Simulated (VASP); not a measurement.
## Lattice of CaZn2Sb2 across functionals and dispersion corrections

Which functional gives the lattice of CaZn2Sb2 as experiment finds it, and is a dearer one worth its cost? The levels: PBEsol, LDA, PBE, r2SCAN and PBEsol + D3(BJ). LASPH is on for some levels and off for others; the table marks which. The start is a cell from a database of measured crystal structures.

Main program and level: VASP 6.6.1; PBEsol; plane waves and PAW (Ca_sv, Zn, Sb), in the first sound run; inputs show where later runs differ.

Experimental background.

For CaZn2Sb2, trigonal CaAl2Si2 type (flux-grown crystal, 173 K), “Properties of single crystalline AZn2Sb2 (A=Ca,Eu,Yb)” (2012, arxiv:1202.4004) gives, by single crystal x-ray diffraction: lattice constant a 4.4344 ± 0.0004 Å; lattice constant c 7.449 ± 0.001 Å.

### Step 1. Starting point

Before any relaxation, the start is as follows. The structure is trigonal, space group P-3m1 (No. 164). The conventional cell has a = 4.441 Å, b = 4.441 Å, c = 7.464 Å, α = 90.00°, β = 90.00°, γ = 120.00°. Nearest to Ca lie 6 Sb at 3.20 Å. Nearest to Zn lie 4 Sb at 2.70 to 2.79 Å. Nearest to Sb lie 4 Zn at 2.70 to 2.79 Å and 3 Ca at 3.20 Å. Farther neighbours are not listed.

### Step 2. Relaxation with PBEsol

Properties are meant for the cell that this level of theory prefers, so cell and atoms are relaxed first (ISIF = 3) until forces and stress are small; EDIFFG sets the threshold. PBEsol restores the gradient expansion of exchange and is tuned for the cells of solids.

INCAR

```
SYSTEM = CaZn2Sb2
PREC = Accurate
ENCUT = 520
EDIFF = 1E-06
NELM = 100
ISMEAR = -1
SIGMA = 0.05
LREAL = .FALSE.
ALGO = Normal
GGA = PS
NBANDS = 28
LORBIT = 11
LWAVE = .FALSE.
LCHARG = .FALSE.
KPAR = 2
IBRION = 2
NSW = 60
ISIF = 3
EDIFFG = -0.01
```

POSCAR

```
CaZn2Sb2
1.0
    4.4410000000      0.0000000000      0.0000000000
   -2.2205000000      3.8460188182      0.0000000000
    0.0000000000      0.0000000000      7.4640000000
Ca Zn Sb
1 2 2
Direct
    0.0000000000      0.0000000000      0.0000000000
    0.3333333333      0.6666666667      0.6307000000
    0.6666666667      0.3333333333      0.3693000000
    0.3333333333      0.6666666667      0.2571000000
    0.6666666667      0.3333333333      0.7429000000
```

KPOINTS

```
Automatic mesh
0
Gamma
5 5 3
0 0 0
```

PAW data sets: Ca_sv, Zn and Sb (PBE family, release 64).

Launch:

```sh
$ mpirun -np 2 vasp_std
```

Log:

```text
[banner, memory and clock lines left out]
running    2 mpi-ranks, on    1 nodes
 distrk:  each k-point on    1 cores,    2 groups
 distr:  one band on    1 cores,    1 groups

 POSCAR found type information on POSCAR CaZnSb
 POSCAR found :  3 types and       5 ions
|                                                                             |
|               ----> ADVICE to this user running VASP <----                  |
|                                                                             |
|     You enforced a specific xc type in the INCAR file but a different       |
|     [... a line on the potential file left out ...]
|     I HOPE YOU KNOW WHAT YOU ARE DOING!                                     |
|                                                                             |

 LDA part: xc-table for (Slater+PW92), standard interpolation
 POSCAR, INCAR and KPOINTS ok, starting setup
 FFT: planning ... GRIDC
 FFT: planning ... GRID_SOFT
 FFT: planning ... GRID
 WAVECAR not read
 entering main loop
       N       E                     dE             d eps       ncg     rms          rms(c)
DAV:   1     0.297197152062E+03    0.29720E+03   -0.19872E+04   672   0.166E+03
DAV:   2     0.237295597284E+01   -0.29482E+03   -0.28897E+03   700   0.371E+02
DAV:   3    -0.165887654836E+02   -0.18962E+02   -0.18690E+02   836   0.102E+02
DAV:   4    -0.173130126716E+02   -0.72425E+00   -0.72067E+00  1120   0.144E+01
DAV:   5    -0.173271804128E+02   -0.14168E-01   -0.14151E-01   880   0.185E+00    0.631E+00
DAV:   6    -0.165483831704E+02    0.77880E+00   -0.40847E+00   856   0.333E+01    0.470E+00
DAV:   7    -0.165322311264E+02    0.16152E-01   -0.71423E-01   760   0.725E+00    0.251E+00
DAV:   8    -0.165274534918E+02    0.47776E-02   -0.34368E-02   988   0.159E+00    0.710E-01
DAV:   9    -0.165267422413E+02    0.71125E-03   -0.66795E-03   864   0.121E+00    0.862E-02
DAV:  10    -0.165267312404E+02    0.11001E-04   -0.12439E-03   892   0.344E-01    0.353E-02
DAV:  11    -0.165267974645E+02   -0.66224E-04   -0.28541E-04   788   0.858E-02    0.216E-02
DAV:  12    -0.165267910273E+02    0.64372E-05   -0.23174E-05   904   0.484E-02    0.135E-02
DAV:  13    -0.165267912866E+02   -0.25928E-06   -0.14475E-05   780   0.169E-02    0.370E-03
DAV:  14    -0.165267913127E+02   -0.26069E-07   -0.16165E-06   588   0.107E-02
   1 F= -.16526791E+02 E0= -.16525099E+02  d E =-.165268E+02
 curvature:   0.00 expect dE= 0.000E+00 dE for cont linesearch  0.000E+00
 trial: gam= 0.00000 g(F)=  0.646E-03 g(S)=  0.296E-01 ort = 0.000E+00 (trialstep = 0.100E+01)
 search vector abs. value=  0.303E-01
 bond charge predicted
       N       E                     dE             d eps       ncg     rms          rms(c)
DAV:   1    -0.168500953578E+02   -0.32330E+00   -0.53444E+00   824   0.283E+01    0.394E+00
DAV:   2    -0.165928373645E+02    0.25726E+00   -0.14566E+00   824   0.204E+01    0.150E+00
DAV:   3    -0.165532680286E+02    0.39569E-01   -0.75685E-02   848   0.334E+00    0.736E-01
DAV:   4    -0.165420936691E+02    0.11174E-01   -0.35286E-02  1096   0.114E+00    0.234E-01
DAV:   5    -0.165419085397E+02    0.18513E-03   -0.29343E-03   840   0.481E-01    0.145E-01
DAV:   6    -0.165418635213E+02    0.45018E-04   -0.69498E-04   868   0.249E-01    0.339E-02
DAV:   7    -0.165418622439E+02    0.12773E-05   -0.59100E-05   848   0.105E-01    0.984E-03
DAV:   8    -0.165418646062E+02   -0.23623E-05   -0.14857E-05   828   0.268E-02    0.525E-03
DAV:   9    -0.165418645373E+02    0.68945E-07   -0.84419E-07   444   0.854E-03
   2 F= -.16541865E+02 E0= -.16540155E+02  d E =-.150732E-01
[... from here on, the cycles between the ionic steps are left out ...]
   3 F= -.16541879E+02 E0= -.16540168E+02  d E =-.150873E-01
   4 F= -.16544096E+02 E0= -.16542747E+02  d E =-.221743E-02
   5 F= -.16545078E+02 E0= -.16544094E+02  d E =-.319957E-02
   6 F= -.16545087E+02 E0= -.16544072E+02  d E =-.320813E-02
   7 F= -.16545813E+02 E0= -.16544778E+02  d E =-.726677E-03
   8 F= -.16546198E+02 E0= -.16545134E+02  d E =-.111148E-02
   9 F= -.16546499E+02 E0= -.16545377E+02  d E =-.300594E-03
  10 F= -.16546504E+02 E0= -.16545388E+02  d E =-.306003E-03
  11 F= -.16546650E+02 E0= -.16545586E+02  d E =-.146262E-03
  12 F= -.16546719E+02 E0= -.16545698E+02  d E =-.215077E-03
  13 F= -.16546691E+02 E0= -.16545751E+02  d E =-.186852E-03
  14 F= -.16546734E+02 E0= -.16545745E+02  d E =-.229970E-03
  15 F= -.16546736E+02 E0= -.16545744E+02  d E =-.160530E-05
 trial-energy change:   -0.000002  1 .order   -0.000019   -0.000140    0.000102
 step:   0.9441(harm=  1.1624)  dis= 0.00109  next Energy=   -16.546765 (dE=-0.312E-04)
 bond charge predicted
       N       E                     dE             d eps       ncg     rms          rms(c)
DAV:   1    -0.165471819321E+02   -0.44602E-03   -0.23267E-02   832   0.135E+00    0.150E-01
DAV:   2    -0.165468340288E+02    0.34790E-03   -0.22317E-03   824   0.708E-01    0.588E-02
DAV:   3    -0.165467766885E+02    0.57340E-04   -0.10412E-04   844   0.107E-01    0.288E-02
DAV:   4    -0.165467606027E+02    0.16086E-04   -0.52733E-05  1096   0.448E-02    0.947E-03
DAV:   5    -0.165467609021E+02   -0.29935E-06   -0.46949E-06   804   0.206E-02
  16 F= -.16546761E+02 E0= -.16545770E+02  d E =-.267606E-04
 curvature:  -0.81 expect dE=-0.889E-05 dE for cont linesearch -0.297E-05
 trial: gam=-0.09570 g(F)=  0.293E-05 g(S)=  0.801E-05 ort = 0.196E-04 (trialstep = 0.179E+01)
 search vector abs. value=  0.816E-05
 reached required accuracy - stopping structural energy minimisation
```

Run time: 2.2 min. Hardware: 2 MPI ranks of AMD EPYC 9R45, shared host; peak memory 0.53 GiB.

The logs omit lines about the potential files and the build; timing stands in the text.

Parts of OUTCAR (step 2):

```text
ion  position               nearest neighbor table
   1  0.000  0.000  0.000-   4 3.20   5 3.20   4 3.20   5 3.20   5 3.20   4 3.20
   2  0.333  0.667  0.631-   5 2.70   5 2.70   5 2.70   4 2.79
   3  0.667  0.333  0.369-   4 2.70   4 2.70   4 2.70   5 2.79
   4  0.333  0.667  0.257-   3 2.70   3 2.70   3 2.70   2 2.79   1 3.20   1 3.20   1 3.20
   5  0.667  0.333  0.743-   2 2.70   2 2.70   2 2.70   3 2.79   1 3.20   1 3.20   1 3.20

  LATTYP: Found a hexagonal cell.
 ALAT       =     4.4410000000
 C/A-ratio  =     1.6807025445

 Subroutine GETGRP returns: Found 12 space group operations
 (whereof 12 operations were pure point group operations)

The static configuration has the point symmetry D_3d.

 Found     12 irreducible k-points:

   k-points           NKPTS =     12   k-points in BZ     NKDIM =     12   number of bands    NBANDS=     28

   dimension x,y,z NGX =    36 NGY =   36 NGZ =   56
   dimension x,y,z NGXF=    72 NGYF=   72 NGZF=  112

   ENCUT  =  520.0 eV  38.22 Ry    6.18 a.u.   8.26  8.26 13.88*2*pi/ulx,y,z

   NELECT =      44.0000    total number of electrons

 k-points in reciprocal lattice and weights: Automatic mesh
   0.00000000  0.00000000  0.00000000       0.013
   0.20000000 -0.00000000  0.00000000       0.080
   0.40000000 -0.00000000  0.00000000       0.080
   0.20000000  0.20000000  0.00000000       0.080
   0.40000000  0.20000000  0.00000000       0.080
   0.00000000  0.00000000  0.33333333       0.027
   0.20000000 -0.00000000  0.33333333       0.080
   0.00000000  0.20000000  0.33333333       0.080
   0.40000000 -0.00000000  0.33333333       0.080
   0.00000000  0.40000000  0.33333333       0.080
   0.20000000  0.20000000  0.33333333       0.160
   0.40000000  0.20000000  0.33333333       0.160

 average (electrostatic) potential at core
       1 -45.3579       2 -34.9544       3 -34.9544       4 -87.2885       5 -87.2885

 E-fermi :   4.7070

 k-point     1 :       0.0000    0.0000    0.0000
  band No.  band energies     occupation
    ...
     16      -2.6038      2.00000
     17      -0.5264      2.00000
     18       3.3132      2.00000
     19       3.3132      2.00000
     20       4.4852      1.97658
     21       4.8579      0.09314
     22       4.8579      0.09314
     23       4.9732      0.00969
     24       6.1347      0.00000
     25       6.5141      0.00000
    ...

 k-point     2 :       0.2000   -0.0000    0.0000
  band No.  band energies     occupation
    ...
     18       1.2416      2.00000
     19       2.6048      2.00000
     20       2.9063      2.00000
     21       4.0931      1.99999
     22       4.1551      1.99997
     23       5.6084      0.00000
     24       6.5505      0.00000
     25       6.9654      0.00000
     26       7.4089      0.00000
     27       7.4688      0.00000
    ...

 k-point     3 :       0.4000   -0.0000    0.0000
  band No.  band energies     occupation
    ...
     18       0.2644      2.00000
     19       1.2925      2.00000
     20       2.3543      2.00000
     21       2.8472      2.00000
     22       3.4016      2.00000
     23       4.9217      0.02690
     24       6.8703      0.00000
     25       7.2359      0.00000
     26       8.0163      0.00000
     27       8.1104      0.00000
    ...

  Total       -0.0157780     -0.0157780      0.0182334     -0.0000000     -0.0000000     -0.0000000
  in kB       -0.2030283     -0.2030283      0.2346246     -0.0000000     -0.0000000     -0.0000000
  external PRESSURE =      -0.0571440 kB  Pullay stress =       0.0000000 kB

  energy-cutoff  :      520.00
  volume of cell :      124.51
      direct lattice vectors                 reciprocal lattice vectors
     4.446465754  0.000000000  0.000000000     0.224897718  0.129844758  0.000000000
    -2.223232877  3.850752300 -0.000000000    -0.000000000  0.259689516  0.000000000
    -0.000000000 -0.000000000  7.271843839    -0.000000000  0.000000000  0.137516704

 POSITION                                       TOTAL-FORCE (eV/Angst)
 -----------------------------------------------------------------------------------
      0.00000      0.00000     -0.00000         0.000000      0.000000     -0.000000
     -0.00000      2.56717      4.61276        -0.000000     -0.000000      0.005040
      2.22323      1.28358      2.65908         0.000000      0.000000     -0.005040
     -0.00000      2.56717      1.86507        -0.000000     -0.000000      0.002240
      2.22323      1.28358      5.40678         0.000000      0.000000     -0.002240
 -----------------------------------------------------------------------------------
    total drift:                                0.000000      0.000000      0.000000

  FREE ENERGIE OF THE ION-ELECTRON SYSTEM (eV)
  ---------------------------------------------------
  free  energy   TOTEN  =       -16.5467609021 eV

  energy  without entropy=      -16.5447797650  energy(sigma->0) =      -16.54577033

 reached required accuracy - stopping structural energy minimisation

 total charge
# of ion       s       p       d       tot
------------------------------------------
    1        2.034   5.839   0.269   8.142
    2        0.570   0.415   9.746  10.731
    3        0.570   0.415   9.746  10.731
    4        1.118   1.405   0.020   2.543
    5        1.118   1.405   0.020   2.543
--------------------------------------------------
tot          5.410   9.479  19.801  34.690

[... 3 further parts left out ...]
```

The k-mesh is coarse for a metal. The PAW data sets were made with PBE, which is usual practice but a small mismatch for other functionals. The run keeps the 12 symmetry operations of its start, so it cannot find a distortion of lower symmetry.

The steps of the relaxation:

```csv
step,energy less that of the first step (eV),largest force (eV/Å),pressure (GPa),volume (Å³)
1,0.0000,0.0818,-1.12,127.49
2,-0.0151,0.0551,0.22,124.23
3,-0.0151,0.0502,0.14,124.34
4,-0.0173,0.0532,0.08,124.49
5,-0.0183,0.0709,-0.03,124.67
6,-0.0183,0.0693,0.00,124.65
7,-0.0190,0.0497,-0.06,124.68
8,-0.0194,0.0284,-0.12,124.72
9,-0.0197,0.0209,0.07,124.20
10,-0.0197,0.0216,0.05,124.25
11,-0.0199,0.0124,0.02,124.31
12,-0.0199,0.0108,0.01,124.36
13,-0.0199,0.0117,0.01,124.47
14,-0.0199,0.0100,0.04,124.40
15,-0.0199,0.0062,-0.08,124.63
16,-0.0200,0.0050,-0.01,124.51
```

```csv
"conventional cell, symmetrised",before,after,change
a (Å),4.441,4.446,+0.1 %
b (Å),4.441,4.446,+0.1 %
c (Å),7.464,7.272,-2.6 %
volume (Å³/atom),25.50,24.90,-2.3 %
```

The atoms that moved most (Å, as changes of fractional coordinates times the final cell):

```csv
atom,dx,dy,dz,length
Zn3,0.000,0.000,-0.026,0.026
Zn2,0.000,0.000,0.026,0.026
```

The relaxed structure:

```xyz
5
Lattice="4.4465 0.0000 0.0000 -2.2232 3.8508 0.0000 0.0000 0.0000 7.2718" Properties=species:S:1:pos:R:3 pbc="T T T"
Ca    0.0000    0.0000    0.0000
Zn    0.0000    2.5672    4.6128
Zn    2.2232    1.2836    2.6591
Sb    0.0000    2.5672    1.8651
Sb    2.2232    1.2836    5.4068
```

Numbers from this step:

```yaml
electrons: 44
bands: 28
irreducible_k_points: 12
symmetry_operations: 12
free_energy_toten: -16.55 eV
energy_at_zero_smearing: -16.55 eV
fermi_energy: 4.707 eV
pressure: -0.005714 GPa
metallic: yes
scf_cycles_over_all_ionic_steps: 102
```

It ends with a largest force of 0.005 eV/Å and a pressure of -0.01 GPa. The volume lies -2.3 % from that of the database's start, which holds the thermal and zero-point expansion of its experiment. The conventional cell has a = 4.446 and c = 7.272 Å.

(Part 1 of 3 ends here.)

[Lines on the potential files, build, host, timing and source positions are cut from VASP's logs without a mark.]

[Logs are printed without paths, hosts, clocks, repeated set-up lines and the standing remarks that a program may print on its own settings, such as how far it seeks lower states.]

[Hosts, paths, dates, database ids (printed as entryN), source tags and the programs' standing remarks are cut or masked in the printed files.]

[A measured line is paired with the nearest computed mode of its activity, which favours agreement.]

[In band tables of VASP the shares of atoms and orbitals are scaled to a sum of 1 inside the atoms' spheres.]
